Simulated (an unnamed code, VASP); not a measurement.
# Hf32O65 (start site: O_i (6-fold void)): VASP beside the unnamed code

One calculation is typed for both programs; each brings its own data sets. How far apart do they land? The cell is taken from a series of runs on this material, whose earlier steps may have relaxed, scaled, displaced or heated it; both programs get it as it stands.

Method: plane waves, with VASP 6.6.1 beside it; r2SCAN, in the unnamed code.

**1. Starting point**

The cell holds 97 atoms: 32 Hf and 65 O. Cell: a = 10.229 Å, b = 10.363 Å, c = 10.593 Å, α = 90.0°, β = 99.5°, γ = 90.0°. It derives from HfO2 (HfO2 (P2_1/c)). Nearest the centre at fractional (0.461, 0.238, 0.001): O97 at 1.41 Å, O80 at 1.99 Å, Hf3 at 2.06 Å, O69 at 2.09 Å, O47 at 2.22 Å, O35 at 2.24 Å, Hf21 at 2.60 Å, O38 at 2.71 Å.

**2. VASP: single point, r2SCAN**

A single point takes one fixed geometry, so differences don't come from the geometry; what else differs is listed under the comparison.

Lines of VASP's logs that name or quote its potential files are left out.

Contents of INCAR:

```
SYSTEM = Hf32O65
PREC = Accurate
ENCUT = 580
EDIFF = 1E-06
NELM = 120
ISMEAR = 0
SIGMA = 0.01
LREAL = Auto
ALGO = Normal
METAGGA = R2SCAN
LASPH = .TRUE.
NBANDS = 422
LORBIT = 11
LWAVE = .FALSE.
LCHARG = .FALSE.
ISIF = 2
ISYM = 0
GGA_COMPAT = .FALSE.
EFERMI = MIDGAP
LMIXTAU = .TRUE.
```

Contents of POSCAR:

```
Hf32O65
1.0
   10.2294504898      0.0000000000      0.0087819208
    0.0000000000     10.3626286749      0.0000000000
   -1.7504376039      0.0000000000     10.4476751421
Hf O
32 65
Direct
    0.1362000000      0.2271800000      0.3536600000
    0.3624900000      0.4755300000      0.3931300000
    0.3593500000      0.2630800000      0.1518900000
    0.1366800000      0.0180400000      0.1024400000
    0.1381700000      0.2266700000      0.8535400000
    0.3590000000      0.4766800000      0.8912400000
    0.3619700000      0.2696100000      0.6422100000
[... 4 atom lines left out ...]
    0.1404100000      0.5192500000      0.1022800000
[... 1 atom line left out ...]
    0.3621500000      0.9782600000      0.8946500000
[... 2 atom lines left out ...]
    0.6383400000      0.2239300000      0.3556900000
[... 1 atom line left out ...]
    0.8618600000      0.2696000000      0.1440400000
    0.6381700000      0.0197300000      0.1040900000
    0.6379200000      0.2286400000      0.8513400000
[... 6 atom lines left out ...]
    0.6392700000      0.5209800000      0.1048200000
[... 5 atom lines left out ...]
    0.2745700000      0.1181200000      0.2595600000
    0.2741000000      0.1276700000      0.0105300000
    0.2207600000      0.3752300000      0.2399700000
    0.0343700000      0.1646800000      0.1712400000
    0.4402100000      0.4619800000      0.1292500000
    0.4613600000      0.3202800000      0.3356300000
[... 1 atom line left out ...]
    0.2276200000      0.3705000000      0.9887900000
    0.2763200000      0.1200000000      0.7599200000
[... 1 atom line left out ...]
    0.2234300000      0.3768000000      0.7380100000
[... 1 atom line left out ...]
    0.4644200000      0.4161000000      0.5742800000
    0.4671400000      0.3370400000      0.8157600000
    0.0335700000      0.0815300000      0.9209600000
[... 2 atom lines left out ...]
    0.2734300000      0.6321700000      0.0055900000
[... 2 atom lines left out ...]
    0.4635100000      0.9177600000      0.0760500000
[... 2 atom lines left out ...]
    0.2230500000      0.8719800000      0.9870900000
    0.2759400000      0.6181500000      0.7578000000
[... 1 atom line left out ...]
    0.2240600000      0.8766200000      0.7376400000
[... 2 atom lines left out ...]
    0.4645300000      0.8312600000      0.8272300000
[... 2 atom lines left out ...]
    0.7768400000      0.1198100000      0.2601400000
    0.7751700000      0.1271100000      0.0101600000
    0.7205700000      0.3761100000      0.2372300000
    0.5322200000      0.1568300000      0.1793600000
[... 2 atom lines left out ...]
    0.5362600000      0.0767600000      0.4233400000
    0.7284100000      0.3700700000      0.9865000000
    0.7754900000      0.1193600000      0.7602400000
[... 1 atom line left out ...]
    0.7250000000      0.3771000000      0.7366100000
    0.5346500000      0.1638600000      0.6700900000
[... 2 atom lines left out ...]
    0.5335200000      0.0858400000      0.9227000000
[... 3 atom lines left out ...]
    0.7258000000      0.8784000000      0.2394900000
    0.5439700000      0.6792900000      0.1670800000
[... 3 atom lines left out ...]
    0.7227200000      0.8689800000      0.9884400000
[... 6 atom lines left out ...]
    0.5321000000      0.5803800000      0.9253700000
    0.4867100000      0.3661100000      0.0431800000
```

Contents of KPOINTS:

```
Points of the shifted mesh
8
Reciprocal
 0.2500000000  0.2500000000  0.2500000000 1
 0.2500000000  0.2500000000  0.7500000000 1
 0.2500000000  0.7500000000  0.2500000000 1
 0.2500000000  0.7500000000  0.7500000000 1
 0.7500000000  0.2500000000  0.2500000000 1
 0.7500000000  0.2500000000  0.7500000000 1
 0.7500000000  0.7500000000  0.2500000000 1
 0.7500000000  0.7500000000  0.7500000000 1
```

The projector-augmented-wave data sets are Hf_pv and O (PBE family, release 64).

Launch:

```bash
$ export OMP_NUM_THREADS=3
$ mpirun -np 1 vasp_std
```

Numbers of over 12 decimals in the logs are rounded to 6 here.

Output:

```text
[banner, memory and clock lines left out]
running    1 mpi-ranks, on    1 nodes
[...]
Offloading initialized ...    1 GPUs detected
[...]
|                                                                             |
|               ----> ADVICE to this user running VASP <----                  |
|                                                                             |
|     You enforced a specific xc type in the INCAR file but a different       |
|     [... a line on the potential file left out ...]
|     I HOPE YOU KNOW WHAT YOU ARE DOING!                                     |
|                                                                             |

 LDA part: xc-table for (None), standard interpolation
 POSCAR, INCAR and KPOINTS ok, starting setup
[...]
entering main loop
       N       E                     dE             d eps       ncg     rms          rms(c)
DAV:   1     0.415253707908E+04    0.41525E+04   -0.44000E+05  6752   0.189E+03
DAV:   2    -0.212386332570E+04   -0.62764E+04   -0.60571E+04  8048   0.486E+02
DAV:   3    -0.257549704368E+04   -0.45163E+03   -0.44876E+03  7768   0.114E+02
DAV:   4    -0.258547096501E+04   -0.99739E+01   -0.99346E+01  7800   0.177E+01
[...]
DAV:  16    -0.220604307443E+04   -0.83171E-05   -0.60177E-05  6816   0.136E-02    0.185E-02
DAV:  17    -0.220604307165E+04    0.27717E-05   -0.32530E-06  5728   0.442E-03    0.738E-03
DAV:  18    -0.220604307149E+04    0.16623E-06   -0.25597E-06  5096   0.292E-03
   1 F= -.22060431E+04 E0= -.22060431E+04  d E =0.000000E+00
```

Hardware: 1 × NVIDIA H100 80GB HBM3 (shared with other runs) with 1 MPI rank × 3 threads of AMD EPYC 7R13 (Zen 3), shared host.

Parts of OUTCAR (step 2):

```text
  FREE ENERGIE OF THE ION-ELECTRON SYSTEM (eV)
  ---------------------------------------------------
  free  energy   TOTEN  =     -2206.0430714883 eV

  energy  without entropy=    -2206.0430714883  energy(sigma->0) =    -2206.04307149
```

The run ends at a pressure of -3.06 GPa, with forces up to 0.31 eV/Å.

**3. The unnamed code: single point, r2SCAN**

The unnamed code runs on its PAW soft_1 files.

The same cell, functional and mesh now go to the unnamed code.

Contents of input.yaml:

```yaml
crystal:
  checkpoint: "../q0.relax.run"
  host: checkpoint
basis:
  ecutwfc: 500
  xc_grid: 2
hamiltonian:
  xc: r2scan
  pseudopotentials: { kind: paw, paw: { folder: soft_1 } }
kpoints:
  mp_grid: { grid: [2, 2, 2], shift: [0.5, 0.5, 0.5] }
scf:
  occupations: { method: fixed }
  max_iter: 60
output:
  forces: true
  charged_corrections:
    epsilon: [[5.04, 0.0, 0.14], [0.0, 5.06, 0.0], [0.14, 0.0, 4.74]]
    static_epsilon: [[21.35, 0.0, 1.58], [0.0, 19.46, 0.0], [1.58, 0.0, 15.71]]
    defect_position: [0.460552, 0.238445, 0.001175]
  eigenvalues: true
  eigenstates: { localisation: true }
checkpoint:
  read: "../q0.relax.run"
  write: "../q0.semi.run"
  compress: false
  write_wavefunctions: false
  write_every: 100000
```

Launch:

```bash
$ dft run input.yaml --threads 32 --pin off --max-ram 131891MiB --backend cuda --events-out ev --progress --plain --runs-dir out
```

Output:

```text
crystal.checkpoint: the structure is that of <dir>, a `relax` run, at its step 24: its result, under r2scan at a charge of 0 e; 97 atoms read, 0 with a starting moment; crystal.structure_sha256 for this input is
Engine: dft, aarch64-unknown-linux-gnu
Pseudopotentials: kind: paw
Pseudopotential: Hf, paw, valence charge 26, recommended cutoff 500 eV (meta_gga), soft_1/Hf.paw
Pseudopotential: O, paw, valence charge 6, recommended cutoff 500 eV (meta_gga), soft_1/O.paw
Functional definition: r2SCAN
  parameter k0 = 0.174
  parameter k1 = 0.065
  parameter a1 = 4.9479
  exchange = r2scan_x(k0 = k0, k1 = k1, a1 = a1)
  correlation = r2scan_c
device memory: the entry about to start is reckoned to put 23.5 GiB on a device that reports 182.5 GiB free
GPU FFT provider: cuFFT
GPU libraries: cuBLAS 13.8.1, cuFFT 12.4.0, cuSOLVER 12.3.2
GPU matrix products: emulated (plane waves: as basis.precision tells), large ones in fixed point in workspaces of 1.00 GiB
Crystal: 97 atoms, lattice volume = 1107.655 Å³
Basis set: ecut = 500 eV, 28081 PW (Γ), exchange–correlation on 150×160×160 points (8 copies of the dense FFT grid, shifted against one another)
Bands: 734, of which v1, the nominal top of the filled ones, is band 611 counted from 1 (610 counted from 0)
Symmetry: 1 space group operations
Space group: P1 (ITA 1), of the structure as read, at distance tolerance 1.0e-4 Å
k-points: 4 of 8 (time reversal used)
Non-local potential: Hf, projectors of the file, l = 0: 3, l = 1: 2, l = 2: 2, l = 3: 3
Non-local potential: O, projectors of the file, l = 0: 2, l = 1: 2, l = 2: 1
PAW form: soft (Blöchl's): semilocal exchange-correlation on the pseudo side does not see the compensation charge
PAW frozen core: Hf, regenerated for the run's functional (the file was generated under x = pbe(κ = 0.804, μ = 0.219515), c = pbe(β = 0.066725))
PAW frozen core: O, regenerated for the run's functional (the file was generated under x = pbe(κ = 0.804, μ = 0.219515), c = pbe(β = 0.066725))
PAW one-centre angular grid: Hf, 974 points (default); XC on 224 Gauss nodes
PAW one-centre angular grid: O, 302 points (default); XC on 160 Gauss nodes
Initial density: read from a saved state, or passed on in memory by an earlier SCF of this step, an earlier step, the calling program or the single point that the run made first
Initial wavefunctions: pseudopotential atomic-orbital guess — the wavefunctions supplied were not used: wavefunction packing (Γ-real/complex/spinor) differs
GPU buffer pool allocated for 480000 grid points (all kernels)
GPU transforms: local potential: pruned to the plane-wave sphere, on 75×75×80; band sums: pruned to the plane-wave sphere, on 75×80×80
Functional: x = r2scan, c = r2scan; τ floored in thin density (d = 2e-4 eV/Å³)
iter 1 solved again at ethr=8.81e-8 eV; its pass at ethr=3.10e-3 eV (dr2=1.08e-3 eV) is discarded
SCF iter   1: F=—  HF=-540633.350598 eV  |Δ(HF+E_count)|=         —  Δρ=3.32e-4  dr2=9.39e-4  dr2_τ=7.12e-5  Hψ=16506
preconditioner: auto → Resta (q_TF=auto, 2.773 Å⁻¹)  ε∞=5.0  [insulator: Δε(μ)=4.545 eV  Ē_g=18.942 eV  n_scr=414 (ndim 8)  ℏωp=38.0 eV  f_vac=0.079  ε∞_Penn≈5.0]
SCF iter   2: F=—  HF=-540633.350418 eV  |Δ(HF+E_count)|=   1.80e-4  Δρ=1.26e-4  dr2=9.67e-5  dr2_τ=2.36e-5  Hψ=4398
SCF iter   3: F=—  HF=-540633.357169 eV  |Δ(HF+E_count)|=   6.75e-3  Δρ=6.52e-5  dr2=3.13e-5  dr2_τ=1.78e-6  Hψ=4760
SCF iter   4: F=—  HF=-540633.357177 eV  |Δ(HF+E_count)|=   7.70e-6  Δρ=1.47e-5  dr2=2.53e-6  dr2_τ=2.10e-7  Hψ=4138
SCF iter   5: F=—  HF=-540633.357174 eV  |Δ(HF+E_count)|=   2.44e-6  Δρ=7.93e-6  dr2=5.03e-7  dr2_τ=2.98e-8  Hψ=4914
SCF iter   6: F=-540633.357174 eV  HF=-540633.357174 eV  |Δ(HF+E_count)|=   5.03e-8  Δρ=1.97e-6  dr2=3.45e-8  dr2_τ=3.45e-9  Hψ=13638
SCF 1 converged in 6 iterations: F = -540633.357174 eV  dr2 = 3.45e-8
  greatest PAW one-centre occupation: 0.999 electrons in one spin orbital (limit 2), on the Hf atom at site 13 (counted from 0), in its partial waves of l = 3
SCF converged after 6 iterations
Free energy (F): -540633.357174 eV
Harris-Foulkes:  -540633.357174 eV  (|F-HF|=6.52e-9)
Internal energy: -540633.357174 eV  (E = F + TS)
E sigma→0 (E₀):  -540633.357174 eV
Fermi energy:    12.769966 eV
--- Per-component energies (eV) ---
  E_band       = -2142.969247
  E_kinetic    = 24034.348320
  E_local      = -236177.712273  (includes V_loc(G=0)·N_el)
  E_nonlocal   = 5326.009701
  E_hartree    = 112286.022106
  E_xc         = -12703.959141
  E_vxc        = -15650.342803  (∫ρ·V_xc dr)
  E_paw        = -257867.987582  (= ΣΔE_a)
  E_vpaw       = -5114.048102  (= ΣTr[D̂ρ^β])
  E_aug_tail   = 0.020410  (compensation charges beyond the density's cutoff)
  E_vtau       = 866.698489  (kinetic-family band-sum trace: ∫τ·v_τ [+ j·A + Jᵃ·Aᵃ] dr)
  E_ewald      = -175538.312275
  E_core_change = 8.213559  (= ΣΔE_core)
  E_smearing   = -0.000000  (= −TS)
  E_closure    = -0.000000  (closes the sum)
  Σ components = -540633.357174   (vs F -540633.357174, Δ=0.00e0)
--- Forces (eV/Å), atoms counted from 1 ---
  atom   1  Hf     0.00343984     0.01469506     0.00083898
  atom   2  Hf    -0.01848529     0.00549885     0.00218907
  atom   3  Hf    -0.00033638     0.00622923     0.00248897
  atom   4  Hf     0.00547459    -0.00742147     0.01073064
  atom   5  O      0.00377718     0.00216405     0.00589674
  atom   6  O     -0.00956747     0.00176426    -0.00394803
  [... 91 more lines of this table ...]
  max |Σ_I F_I| component: 2.45e-3 eV/Å
--- Band table (eV) ---
  k-point 0: bands = ["-49.5132", "-49.4802", "-49.4361", "-49.3322", "-49.2960", "-49.2949", "-49.2863", "-49.2822", "-49.2807", "-49.2760", "-49.2750", "-49.2726", "-49.2709", "-49.2698", "-49.2687"
  k-point 1: bands = ["-49.5132", "-49.4802", "-49.4361", "-49.3322", "-49.2960", "-49.2949", "-49.2863", "-49.2822", "-49.2807", "-49.2758", "-49.2753", "-49.2724", "-49.2709", "-49.2699", "-49.2687"
  k-point 2: bands = ["-49.5132", "-49.4802", "-49.4361", "-49.3322", "-49.2960", "-49.2949", "-49.2864", "-49.2822", "-49.2807", "-49.2757", "-49.2754", "-49.2723", "-49.2708", "-49.2701", "-49.2687"
  k-point 3: bands = ["-49.5132", "-49.4802", "-49.4361", "-49.3322", "-49.2960", "-49.2949", "-49.2863", "-49.2823", "-49.2807", "-49.2758", "-49.2753", "-49.2723", "-49.2710", "-49.2700", "-49.2687"
```

Run time: 5.6 s. Hardware: 1 × NVIDIA GB200 with 32 threads of Arm Neoverse V2, shared host; peak memory 2.7 GiB.

**4. Differences**

Known differences besides the potentials themselves: VASP keeps PBE cores, the unnamed code makes them for the functional; fixed occupations in the unnamed code, narrow Gaussian smearing in VASP; the data sets hold 1222 valence electrons in the unnamed code (on its PAW soft_1 files) and 710 in VASP; the cutoff is 500 eV in the unnamed code and 580 eV in VASP (PREC = Accurate, projectors in real space). Total energies have different zeros and are not compared.

The two programs side by side:

```
              quantity  unnamed  VASP  difference
gap on the k mesh (eV)   4.546  4.509      +0.037
```

Forces on 7 of the 97 atoms, those with the largest forces and the largest differences (eV/Å; atoms numbered as in POSCAR):

```
atom        unnamed x, y, z            VASP x, y, z
 Hf7  -0.012, -0.012, 0.003     0.075, 0.022, 0.075
Hf12   -0.004, 0.006, 0.002   -0.084, 0.030, -0.057
Hf17   0.003, 0.010, -0.003  -0.088, -0.031, -0.061
Hf24   0.007, -0.010, 0.001   -0.075, 0.010, -0.076
Hf25    0.004, 0.002, 0.004  -0.074, -0.013, -0.079
 O38  0.014, -0.001, -0.011    -0.079, 0.215, 0.199
 O97   -0.009, 0.001, 0.007   0.056, -0.196, -0.233
```

The forces differ by 49 meV/Å r.m.s., where the r.m.s. force is 0.006 eV/Å in the unnamed code and 0.047 eV/Å in VASP: the atoms lie near their places of rest in the unnamed code, so a percentage would say little (all taken over all components). A gap on the mesh is an upper bound, since the band edges may lie between its points; neither run holds spin-orbit coupling, which can move the band edges of a compound of Hf.

**5. Outcome**

- r.m.s. force difference (single point, r2SCAN): 49 meV/Å

In words: The r.m.s. force difference is 49 meV/Å (single point, r2SCAN), beyond the 12 meV/Å picked in this series as the mark of a large difference. The data sets hold unlike numbers of valence electrons (1222 in the unnamed code and 710 in VASP), so part of the differences may come from the potentials. What causes the difference of the single point, r2SCAN pair stays open here. How closely two codes agree says nothing of how well the functional describes the real material.

[Lines on the potential files, build, host, timing and source positions are cut from VASP's logs without a mark.]

[Logs are printed without paths, hosts, clocks, repeated set-up lines and the standing remarks that a program may print on its own settings, such as how far it seeks lower states.]

[Hosts, paths, dates, database ids (printed as entryN), source tags and the programs' standing remarks are cut or masked in the printed files.]

[VASP runs that did not converge can be left out without a line of their own.]
